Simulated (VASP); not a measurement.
# Band-edge properties of CsH, part 5 of 6

The runs below take CsH at its given cell and follow the band edges through several levels. The start is a computed cell from the Materials Project.

VASP 6.6.1, plane waves and PAW; the level of theory is named at each step.

So far, least gap on mesh and path (eV): step 3 (bands on a dense mesh, LDA) 2.27; step 5 (bands with spin-orbit coupling, LDA, spin-orbit coupling) 2.27; step 8 (bands on the mesh of the strain series, LDA) 2.27; step 10 (bands of the strained cell, strain hydrostatic -0.5 %, LDA) 2.30.

## 11. Strained cell, atoms relaxed, strain hydrostatic 0.5 %

Level of this step: LDA; plane waves and PAW (Cs_sv, H) (VASP).

INCAR

```
SYSTEM = CsH
PREC = Accurate
ENCUT = 400
EDIFF = 1E-06
NELM = 100
ISMEAR = 0
SIGMA = 0.02
LREAL = .FALSE.
ALGO = Normal
GGA = CA
NBANDS = 11
LORBIT = 11
LWAVE = .FALSE.
LCHARG = .FALSE.
KPAR = 4
IBRION = 2
NSW = 30
ISIF = 2
EDIFFG = -0.003
```

POSCAR

```
CsH
1.0
    3.8375010450      0.0000000000      0.0000000000
    0.0000000000      3.8375010450      0.0000000000
    0.0000000000      0.0000000000      3.8375010450
Cs H
1 1
Direct
    0.0000000000      0.0000000000      0.0000000000
    0.5000000000      0.5000000000      0.5000000000
```

KPOINTS

```
Automatic mesh
0
Gamma
8 8 8
0 0 0
```

PAW data sets: Cs_sv and H (LDA family, release 64).

On the command line:

```sh
$ mpirun -np 4 vasp_std
```

What it wrote:

```text
[... set-up lines as in an earlier step ...]
 entering main loop
       N       E                     dE             d eps       ncg     rms          rms(c)
DAV:   1     0.364527036766E+02    0.36453E+02   -0.38175E+03   778   0.634E+02
DAV:   2    -0.295979311804E+01   -0.39412E+02   -0.37533E+02   954   0.108E+02
DAV:   3    -0.556866575907E+01   -0.26089E+01   -0.26046E+01   920   0.304E+01
DAV:   4    -0.558623407181E+01   -0.17568E-01   -0.17567E-01   852   0.300E+00
[...]
DAV:  11    -0.489358403274E+01   -0.11250E-05   -0.20605E-05   824   0.171E-02    0.674E-03
DAV:  12    -0.489358264311E+01    0.13896E-05   -0.50919E-06   890   0.864E-03    0.266E-03
DAV:  13    -0.489358267963E+01   -0.36517E-07   -0.35015E-07   445   0.266E-03
   1 F= -.48935827E+01 E0= -.48935827E+01  d E =-.489358E+01
[...]
reached required accuracy - stopping structural energy minimisation
```

It took 4.2 s on 4 MPI ranks of AMD EPYC 7R43, shared host; peak memory 0.44 GiB.

From OUTCAR (step 11):

```text
  Total       -0.7448415     -0.7448415     -0.7448415      0.0000000     -0.0000000      0.0000000
  in kB      -21.1168410    -21.1168410    -21.1168410      0.0000000     -0.0000000      0.0000000
  external PRESSURE =     -21.1168410 kB  Pullay stress =       0.0000000 kB

 POSITION                                       TOTAL-FORCE (eV/Angst)
 -----------------------------------------------------------------------------------
      0.00000      0.00000      0.00000         0.000000      0.000000      0.000000
      1.91875      1.91875      1.91875         0.000000      0.000000      0.000000
 -----------------------------------------------------------------------------------
    total drift:                                0.000000      0.000000      0.000000

  FREE ENERGIE OF THE ION-ELECTRON SYSTEM (eV)
  ---------------------------------------------------
  free  energy   TOTEN  =        -4.8935826796 eV

  energy  without entropy=       -4.8935826796  energy(sigma->0) =       -4.89358268

[... 2 parts as in an earlier step ...]

[... 2 further parts left out ...]
[key lines of the parts left out:]
E-fermi :   0.7794
```

The forces vanish from the start, and no atom moves.

## 12. Bands of the strained cell, strain hydrostatic 0.5 %

Edit INCAR of step 11 so:

```diff
@@ -10,3 +10,3 @@
 GGA = CA
-NBANDS = 11
+NBANDS = 17
 LORBIT = 11
@@ -15,5 +15,2 @@
 KPAR = 4
-IBRION = 2
-NSW = 30
 ISIF = 2
-EDIFFG = -0.003
```

POSCAR is that of step 11.

KPOINTS is that of step 11.

KPOINTS_OPT

```
Line mode
16
Line-mode
Reciprocal
  0.00000000   0.00000000   0.00000000 GAMMA
  0.00000000   0.50000000   0.00000000 X

  0.00000000   0.50000000   0.00000000 X
  0.50000000   0.50000000   0.00000000 M

  0.50000000   0.50000000   0.00000000 M
  0.00000000   0.00000000   0.00000000 GAMMA

  0.00000000   0.00000000   0.00000000 GAMMA
  0.50000000   0.50000000   0.50000000 R

  0.50000000   0.50000000   0.50000000 R
  0.00000000   0.50000000   0.00000000 X

  0.50000000   0.50000000   0.00000000 M
  0.50000000   0.50000000   0.50000000 R
```

On the command line:

```sh
$ mpirun -np 4 vasp_std
```

What it wrote:

```text
[... set-up lines as in an earlier step ...]
 entering main loop
       N       E                     dE             d eps       ncg     rms          rms(c)
DAV:   1     0.322886719607E+02    0.32289E+02   -0.36259E+03  1190   0.413E+02
DAV:   2    -0.346417195467E+01   -0.35753E+02   -0.33944E+02  1609   0.847E+01
DAV:   3    -0.557630092313E+01   -0.21121E+01   -0.21066E+01  1408   0.199E+01
DAV:   4    -0.558627080890E+01   -0.99699E-02   -0.99694E-02  1453   0.157E+00
[...]
DAV:  11    -0.489358412198E+01   -0.18944E-05   -0.96468E-06  1311   0.756E-03    0.547E-03
DAV:  12    -0.489358262121E+01    0.15008E-05   -0.29864E-06  1296   0.444E-03    0.263E-03
DAV:  13    -0.489358266939E+01   -0.48174E-07   -0.23344E-07   702   0.170E-03
   1 F= -.48935827E+01 E0= -.48935827E+01  d E =-.693710E-29
 Start KPOINTS_OPT (optional k-point list driver)
k-point batch [1-35\96]
       N       E                     dE             ncg
DAV:   1    -0.165626701324E+04   -0.85623E+04     1190
DAV:   2    -0.306172213728E+04   -0.14055E+04     1660
DAV:   3    -0.313982729785E+04   -0.78105E+02     1369
DAV:   4    -0.314021425622E+04   -0.38696E+00     1486
DAV:   5    -0.314021554007E+04   -0.12839E-02     1353
DAV:   6    -0.314021554741E+04   -0.73397E-05     1499
DAV:   7    -0.314021554747E+04   -0.61347E-07     1032
[...]
k-point batch [71-96\96]
       N       E                     dE             ncg
DAV:   1     0.180242310262E+04   -0.90963E+04      884
DAV:   2     0.908038309307E+03   -0.89438E+03     1243
DAV:   3     0.862744862119E+03   -0.45293E+02     1079
DAV:   4     0.862530724321E+03   -0.21414E+00     1012
DAV:   5     0.862530016826E+03   -0.70750E-03     1045
DAV:   6     0.862530013089E+03   -0.37367E-05     1023
DAV:   7     0.862530013057E+03   -0.31341E-07      823
```

Elapsed: 12 s, on 4 MPI ranks; peak memory 0.52 GiB; 45 s of CPU time.

OUTCAR, selected parts (step 12):

```text
  Total       -0.7454401     -0.7454401     -0.7454401      0.0000000      0.0000000     -0.0000000
  in kB      -21.1338095    -21.1338095    -21.1338095      0.0000000      0.0000000     -0.0000000
  external PRESSURE =     -21.1338095 kB  Pullay stress =       0.0000000 kB

 POSITION                                       TOTAL-FORCE (eV/Angst)
 -----------------------------------------------------------------------------------
      0.00000      0.00000      0.00000         0.000000      0.000000      0.000000
      1.91875      1.91875      1.91875         0.000000      0.000000      0.000000
 -----------------------------------------------------------------------------------
    total drift:                               -0.000000      0.000000      0.000000

  FREE ENERGIE OF THE ION-ELECTRON SYSTEM (eV)
  ---------------------------------------------------
  free  energy   TOTEN  =        -4.8935826694 eV

  energy  without entropy=       -4.8935826694  energy(sigma->0) =       -4.89358267

[... 2 parts as in an earlier step ...]

[... 1 further part left out ...]
[key lines of the parts left out:]
E-fermi :   0.7669
```

The run ends at a pressure of -2.11 GPa.

## 13. Strained cell, atoms relaxed, strain along x -0.5 %

Edit INCAR of step 12 so:

```diff
@@ -10,3 +10,3 @@
 GGA = CA
-NBANDS = 17
+NBANDS = 11
 LORBIT = 11
@@ -15,2 +15,5 @@
 KPAR = 4
+IBRION = 2
+NSW = 30
 ISIF = 2
+EDIFFG = -0.003
```

POSCAR

```
CsH
1.0
    3.7993169550      0.0000000000      0.0000000000
    0.0000000000      3.8184090000      0.0000000000
    0.0000000000      0.0000000000      3.8184090000
Cs H
1 1
Direct
    0.0000000000      0.0000000000      0.0000000000
    0.5000000000      0.5000000000      0.5000000000
```

KPOINTS is that of step 12.

On the command line:

```sh
$ mpirun -np 4 vasp_std
```

What it wrote:

```text
[... set-up lines as in an earlier step ...]
 entering main loop
       N       E                     dE             d eps       ncg     rms          rms(c)
DAV:   1     0.340607573375E+02    0.34061E+02   -0.36790E+03  1650   0.627E+02
DAV:   2    -0.324011220191E+01   -0.37301E+02   -0.36020E+02  2017   0.110E+02
DAV:   3    -0.558581679290E+01   -0.23457E+01   -0.23423E+01  2002   0.291E+01
DAV:   4    -0.560077646113E+01   -0.14960E-01   -0.14958E-01  1874   0.269E+00
[...]
DAV:  11    -0.490666425043E+01   -0.50860E-07   -0.24008E-05  1803   0.181E-02    0.673E-03
DAV:  12    -0.490666305012E+01    0.12003E-05   -0.49362E-06  1907   0.873E-03    0.284E-03
DAV:  13    -0.490666306312E+01   -0.13002E-07   -0.29891E-07   941   0.267E-03
   1 F= -.49066631E+01 E0= -.49066631E+01  d E =-.490666E+01
[...]
reached required accuracy - stopping structural energy minimisation
```

Run time: 7.4 s. Hardware: 4 MPI ranks; peak memory 0.49 GiB; 27 s of CPU time.

From OUTCAR (step 13):

```text
  Total       -0.6246399     -0.6901725     -0.6901725      0.0000000      0.0000000      0.0000000
  in kB      -18.0663281    -19.9617148    -19.9617148      0.0000000      0.0000000      0.0000000
  external PRESSURE =     -19.3299192 kB  Pullay stress =       0.0000000 kB

 POSITION                                       TOTAL-FORCE (eV/Angst)
 -----------------------------------------------------------------------------------
      0.00000      0.00000      0.00000         0.000000      0.000000      0.000000
      1.89966      1.90920      1.90920         0.000000      0.000000      0.000000
 -----------------------------------------------------------------------------------
    total drift:                               -0.000000      0.000000     -0.000000

  FREE ENERGIE OF THE ION-ELECTRON SYSTEM (eV)
  ---------------------------------------------------
  free  energy   TOTEN  =        -4.9066630631 eV

  energy  without entropy=       -4.9066630631  energy(sigma->0) =       -4.90666306

[... 1 part as in an earlier step ...]

[... 3 further parts left out ...]
[key lines of the parts left out:]
E-fermi :   0.7969
```

The run keeps the 16 symmetry operations of its start, so it cannot find a distortion of lower symmetry.

The forces vanish from the start, and no atom moves.

## 14. Bands of the strained cell, strain along x -0.5 %

Edit INCAR of step 13 so:

```diff
@@ -10,3 +10,3 @@
 GGA = CA
-NBANDS = 11
+NBANDS = 17
 LORBIT = 11
@@ -15,5 +15,2 @@
 KPAR = 4
-IBRION = 2
-NSW = 30
 ISIF = 2
-EDIFFG = -0.003
```

POSCAR is that of step 13.

KPOINTS is that of step 13.

KPOINTS_OPT

```
Line mode
16
Line-mode
Reciprocal
  0.00000000   0.00000000   0.00000000 GAMMA
  0.00000000   0.00000000   0.50000000 X

  0.00000000   0.00000000   0.50000000 X
  0.00000000   0.50000000   0.50000000 M

  0.00000000   0.50000000   0.50000000 M
  0.00000000   0.00000000   0.00000000 GAMMA

  0.00000000   0.00000000   0.00000000 GAMMA
  0.50000000   0.00000000   0.00000000 Z

  0.50000000   0.00000000   0.00000000 Z
  0.50000000   0.00000000   0.50000000 R

  0.50000000   0.00000000   0.50000000 R
  0.50000000   0.50000000   0.50000000 A

  0.50000000   0.50000000   0.50000000 A
  0.50000000   0.00000000   0.00000000 Z

  0.00000000   0.00000000   0.50000000 X
  0.50000000   0.00000000   0.50000000 R

  0.00000000   0.50000000   0.50000000 M
  0.50000000   0.50000000   0.50000000 A
```

On the command line:

```sh
$ mpirun -np 4 vasp_std
```

What it wrote:

```text
[... set-up lines as in an earlier step ...]
 entering main loop
       N       E                     dE             d eps       ncg     rms          rms(c)
DAV:   1     0.333788919667E+02    0.33379E+02   -0.36387E+03  2550   0.416E+02
DAV:   2    -0.350734254091E+01   -0.36886E+02   -0.34817E+02  3482   0.869E+01
DAV:   3    -0.559102602306E+01   -0.20837E+01   -0.20789E+01  3050   0.199E+01
DAV:   4    -0.560079679948E+01   -0.97708E-02   -0.97700E-02  3227   0.154E+00
[...]
DAV:  11    -0.490666437336E+01   -0.13265E-05   -0.11293E-05  2871   0.799E-03    0.546E-03
DAV:  12    -0.490666300223E+01    0.13711E-05   -0.27570E-06  2853   0.430E-03    0.284E-03
DAV:  13    -0.490666305319E+01   -0.50952E-07   -0.22167E-07  1482   0.177E-03
   1 F= -.49066631E+01 E0= -.49066631E+01  d E =-.417181E-27
 Start KPOINTS_OPT (optional k-point list driver)
k-point batch [1-75\144]
       N       E                     dE             ncg
DAV:   1    -0.340468654346E+04   -0.16046E+05     2550
DAV:   2    -0.646505233961E+04   -0.30604E+04     3431
DAV:   3    -0.664151867467E+04   -0.17647E+03     2840
DAV:   4    -0.664239895028E+04   -0.88028E+00     3162
DAV:   5    -0.664240185889E+04   -0.29086E-02     3048
DAV:   6    -0.664240187587E+04   -0.16984E-04     3122
DAV:   7    -0.664240187602E+04   -0.14450E-06     2425
k-point batch [76-144\144]
       N       E                     dE             ncg
DAV:   1    -0.202773825941E+04   -0.24858E+05     2346
DAV:   2    -0.447803826101E+04   -0.24503E+04     3408
DAV:   3    -0.460406144116E+04   -0.12602E+03     2715
DAV:   4    -0.460462201293E+04   -0.56057E+00     2835
DAV:   5    -0.460462384784E+04   -0.18349E-02     2641
DAV:   6    -0.460462385753E+04   -0.96898E-05     2844
DAV:   7    -0.460462385761E+04   -0.80660E-07     1984
```

Run time: 21 s. Hardware: 4 MPI ranks; peak memory 0.67 GiB.

From OUTCAR (step 14):

```text
  Total       -0.6253034     -0.6908326     -0.6908326      0.0000000      0.0000000      0.0000000
  in kB      -18.0855173    -19.9808068    -19.9808068      0.0000000      0.0000000      0.0000000
  external PRESSURE =     -19.3490436 kB  Pullay stress =       0.0000000 kB

 POSITION                                       TOTAL-FORCE (eV/Angst)
 -----------------------------------------------------------------------------------
      0.00000      0.00000      0.00000         0.000000      0.000000      0.000000
      1.89966      1.90920      1.90920         0.000000      0.000000      0.000000
 -----------------------------------------------------------------------------------
    total drift:                                0.000000      0.000000      0.000000

  FREE ENERGIE OF THE ION-ELECTRON SYSTEM (eV)
  ---------------------------------------------------
  free  energy   TOTEN  =        -4.9066630532 eV

  energy  without entropy=       -4.9066630532  energy(sigma->0) =       -4.90666305

[... 1 part as in an earlier step ...]

[... 2 further parts left out ...]
[key lines of the parts left out:]
E-fermi :   0.8377
```

Within 0.02 Å the cell has space group Pm-3m; at a tight tolerance a small distortion makes it P4/mmm.

Electronic bands along the path, in eV, zero at the valence-band top; v1 is the highest filled band, c1 the lowest empty one:

| point | v4 | v3 | v2 | v1 | c1 | c2 | c3 | c4 |
| --- | --- | --- | --- | --- | --- | --- | --- | --- |
| Γ | -7.93 | -7.93 | -7.91 | -2.14 | 3.05 | 3.05 | 7.00 | 9.27 |
| 0.47 of the way | -8.72 | -7.86 | -7.84 | -1.39 | 3.36 | 3.54 | 6.59 | 7.08 |
| X | -9.50 | -7.77 | -7.75 | -0.28 | 2.27 | 3.85 | 5.86 | 5.92 |
| 0.47 of the way | -9.36 | -8.46 | -7.69 | -0.75 | 3.18 | 5.10 | 5.38 | 6.27 |
| M | -9.18 | -9.18 | -7.60 | -1.36 | 4.09 | 6.25 | 6.54 | 6.54 |
| 0.53 of the way | -8.67 | -8.55 | -7.77 | -1.01 | 3.35 | 4.82 | 5.54 | 7.16 |
| Γ | -7.93 | -7.93 | -7.91 | -2.14 | 3.05 | 3.05 | 7.00 | 9.27 |
| 0.47 of the way | -8.72 | -7.86 | -7.86 | -1.39 | 3.36 | 3.58 | 6.60 | 7.08 |
| Z | -9.53 | -7.76 | -7.76 | -0.27 | 2.29 | 3.87 | 5.84 | 5.84 |
| 0.47 of the way | -9.39 | -8.45 | -7.70 | -0.74 | 3.20 | 5.13 | 5.35 | 6.19 |
| R | -9.20 | -9.17 | -7.62 | -1.35 | 4.11 | 6.19 | 6.55 | 6.56 |
| 0.47 of the way | -9.10 | -9.06 | -8.26 | -0.92 | 3.76 | 3.79 | 4.38 | 6.18 |
| A | -8.97 | -8.93 | -8.93 | 0.00 | 2.42 | 2.42 | 2.46 | 11.28 |
| 0.47 of the way | -9.21 | -8.52 | -8.46 | -0.76 | 3.43 | 4.07 | 5.76 | 6.50 |
| Z | -9.53 | -7.76 | -7.76 | -0.27 | 2.29 | 3.87 | 5.84 | 5.84 |
| jump to X | -9.50 | -7.77 | -7.75 | -0.28 | 2.27 | 3.85 | 5.86 | 5.92 |
| 0.53 of the way | -9.33 | -8.62 | -7.69 | -0.85 | 3.35 | 5.37 | 5.51 | 6.31 |
| R | -9.20 | -9.17 | -7.62 | -1.35 | 4.11 | 6.19 | 6.55 | 6.56 |
| jump to M | -9.18 | -9.18 | -7.60 | -1.36 | 4.09 | 6.25 | 6.54 | 6.54 |
| 0.47 of the way | -9.07 | -9.07 | -8.27 | -0.92 | 3.77 | 3.77 | 4.43 | 6.19 |
| A | -8.97 | -8.93 | -8.93 | 0.00 | 2.42 | 2.42 | 2.46 | 11.28 |

Of the projections kept (Cs, H), the largest for each band there; the rest of the weight can lie on other orbitals:

| point | v4 | v3 | v2 | v1 | c1 | c2 | c3 | c4 |
| --- | --- | --- | --- | --- | --- | --- | --- | --- |
| Γ | Cs 1.00 | Cs 1.00 | Cs 1.00 | H 0.75 | Cs 1.00 | Cs 1.00 | H 0.71 | Cs 1.00 |
| X | Cs 0.99 | Cs 1.00 | Cs 1.00 | H 0.73 | Cs 0.98 | Cs 1.00 | Cs 0.99 | Cs 0.99 |
| M | Cs 1.00 | Cs 1.00 | Cs 1.00 | H 0.79 | Cs 1.00 | Cs 0.53 | Cs 0.95 | Cs 0.95 |
| Γ | Cs 1.00 | Cs 1.00 | Cs 1.00 | H 0.75 | Cs 1.00 | Cs 1.00 | H 0.71 | Cs 1.00 |
| Z | Cs 0.99 | Cs 1.00 | Cs 1.00 | H 0.73 | Cs 0.98 | Cs 1.00 | Cs 0.99 | Cs 0.99 |
| R | Cs 1.00 | Cs 1.00 | Cs 1.00 | H 0.79 | Cs 1.00 | Cs 0.53 | Cs 0.95 | Cs 0.95 |

The electronic bands as a text plot (rows in eV, shown from -8.0 to 6.8 only):

```
    6.5 | +++    ++++++    + +++     +++         +++    ++++  +
    5.9 |    ++++ ++ +++ ++     +++++++++ +      +  ++++ ++ ++
    5.3 |       +++     +          +++   +      + + +  +++  +
    4.6 |       +       +           +    ++        +   +    ++
    4.0 |    +++   +++   +       +++  +++ +    ++++ +++   ++ ++
    3.4 | +++    ++   ++++++ ++++    +     +   +++ +    ++    +
    2.8 |+   +  +           +   +  ++      ++ ++    +  +       ++
    2.2 |     ++                 ++          +       ++         +
    1.6 |
    0.9 |
    0.3 |
   -0.3 |    ****                ***       *****   *****       **
   -0.9 |   *    **   ***      **   ***  **     ***     **   **
   -1.5 |  *       ***   **   *        **                 ***
   -2.1 |**                ***
   -2.8 |
   -3.4 |
   -4.0 |
   -4.6 |
   -5.2 |
   -5.8 |
   -6.5 |
   -7.1 |
   -7.7 |*********************************         **********
         Γ    X     M       Γ     Z    R     A      Z|X   R|M   A
```

## 15. Strained cell, atoms relaxed, strain along x 0.5 %

Edit INCAR of step 14 so:

```diff
@@ -10,3 +10,3 @@
 GGA = CA
-NBANDS = 17
+NBANDS = 11
 LORBIT = 11
@@ -15,2 +15,5 @@
 KPAR = 4
+IBRION = 2
+NSW = 30
 ISIF = 2
+EDIFFG = -0.003
```

Edit POSCAR of step 14 so:

```diff
@@ -2,3 +2,3 @@
 1.0
-    3.7993169550      0.0000000000      0.0000000000
+    3.8375010450      0.0000000000      0.0000000000
     0.0000000000      3.8184090000      0.0000000000
```

KPOINTS is that of step 14.

On the command line:

```sh
$ mpirun -np 4 vasp_std
```

What it wrote:

```text
[... set-up lines as in an earlier step ...]
 entering main loop
       N       E                     dE             d eps       ncg     rms          rms(c)
DAV:   1     0.375046561963E+02    0.37505E+02   -0.37236E+03  1650   0.631E+02
DAV:   2    -0.289595357123E+01   -0.40401E+02   -0.38796E+02  2044   0.111E+02
DAV:   3    -0.557668491927E+01   -0.26807E+01   -0.26770E+01  2006   0.311E+01
DAV:   4    -0.559358540113E+01   -0.16900E-01   -0.16899E-01  1826   0.296E+00
[...]
DAV:  11    -0.490024654633E+01   -0.68228E-06   -0.21588E-05  1803   0.173E-02    0.671E-03
DAV:  12    -0.490024525941E+01    0.12869E-05   -0.48931E-06  1901   0.857E-03    0.273E-03
DAV:  13    -0.490024528808E+01   -0.28672E-07   -0.31949E-07   957   0.264E-03
   1 F= -.49002453E+01 E0= -.49002453E+01  d E =-.490025E+01
[...]
reached required accuracy - stopping structural energy minimisation
```

Run time: 7.6 s. Hardware: 4 MPI ranks; peak memory 0.49 GiB; 28 s of CPU time.

OUTCAR, selected parts (step 15):

```text
  Total       -0.7500379     -0.6857347     -0.6857347     -0.0000000      0.0000000      0.0000000
  in kB      -21.4773355    -19.6360117    -19.6360117     -0.0000000      0.0000000      0.0000000
  external PRESSURE =     -20.2497863 kB  Pullay stress =       0.0000000 kB

 POSITION                                       TOTAL-FORCE (eV/Angst)
 -----------------------------------------------------------------------------------
      0.00000      0.00000      0.00000         0.000000      0.000000      0.000000
      1.91875      1.90920      1.90920         0.000000      0.000000      0.000000
 -----------------------------------------------------------------------------------
    total drift:                                0.000000      0.000000      0.000000

  FREE ENERGIE OF THE ION-ELECTRON SYSTEM (eV)
  ---------------------------------------------------
  free  energy   TOTEN  =        -4.9002452881 eV

  energy  without entropy=       -4.9002452881  energy(sigma->0) =       -4.90024529

[... 2 parts as in an earlier step ...]

[... 2 further parts left out ...]
[key lines of the parts left out:]
E-fermi :   0.7873
```

The forces vanish from the start, and no atom moves.

[end of part 5 of 6]

[Lines on the potential files, build, host, timing and source positions are cut from VASP's logs without a mark.]

[Logs are printed without paths, hosts, clocks, repeated set-up lines and the standing remarks that a program may print on its own settings, such as how far it seeks lower states.]

[Hosts, paths, dates, database ids (printed as entryN), source tags and the programs' standing remarks are cut or masked in the printed files.]

[In band tables of VASP the shares of atoms and orbitals are scaled to a sum of 1 inside the atoms' spheres.]
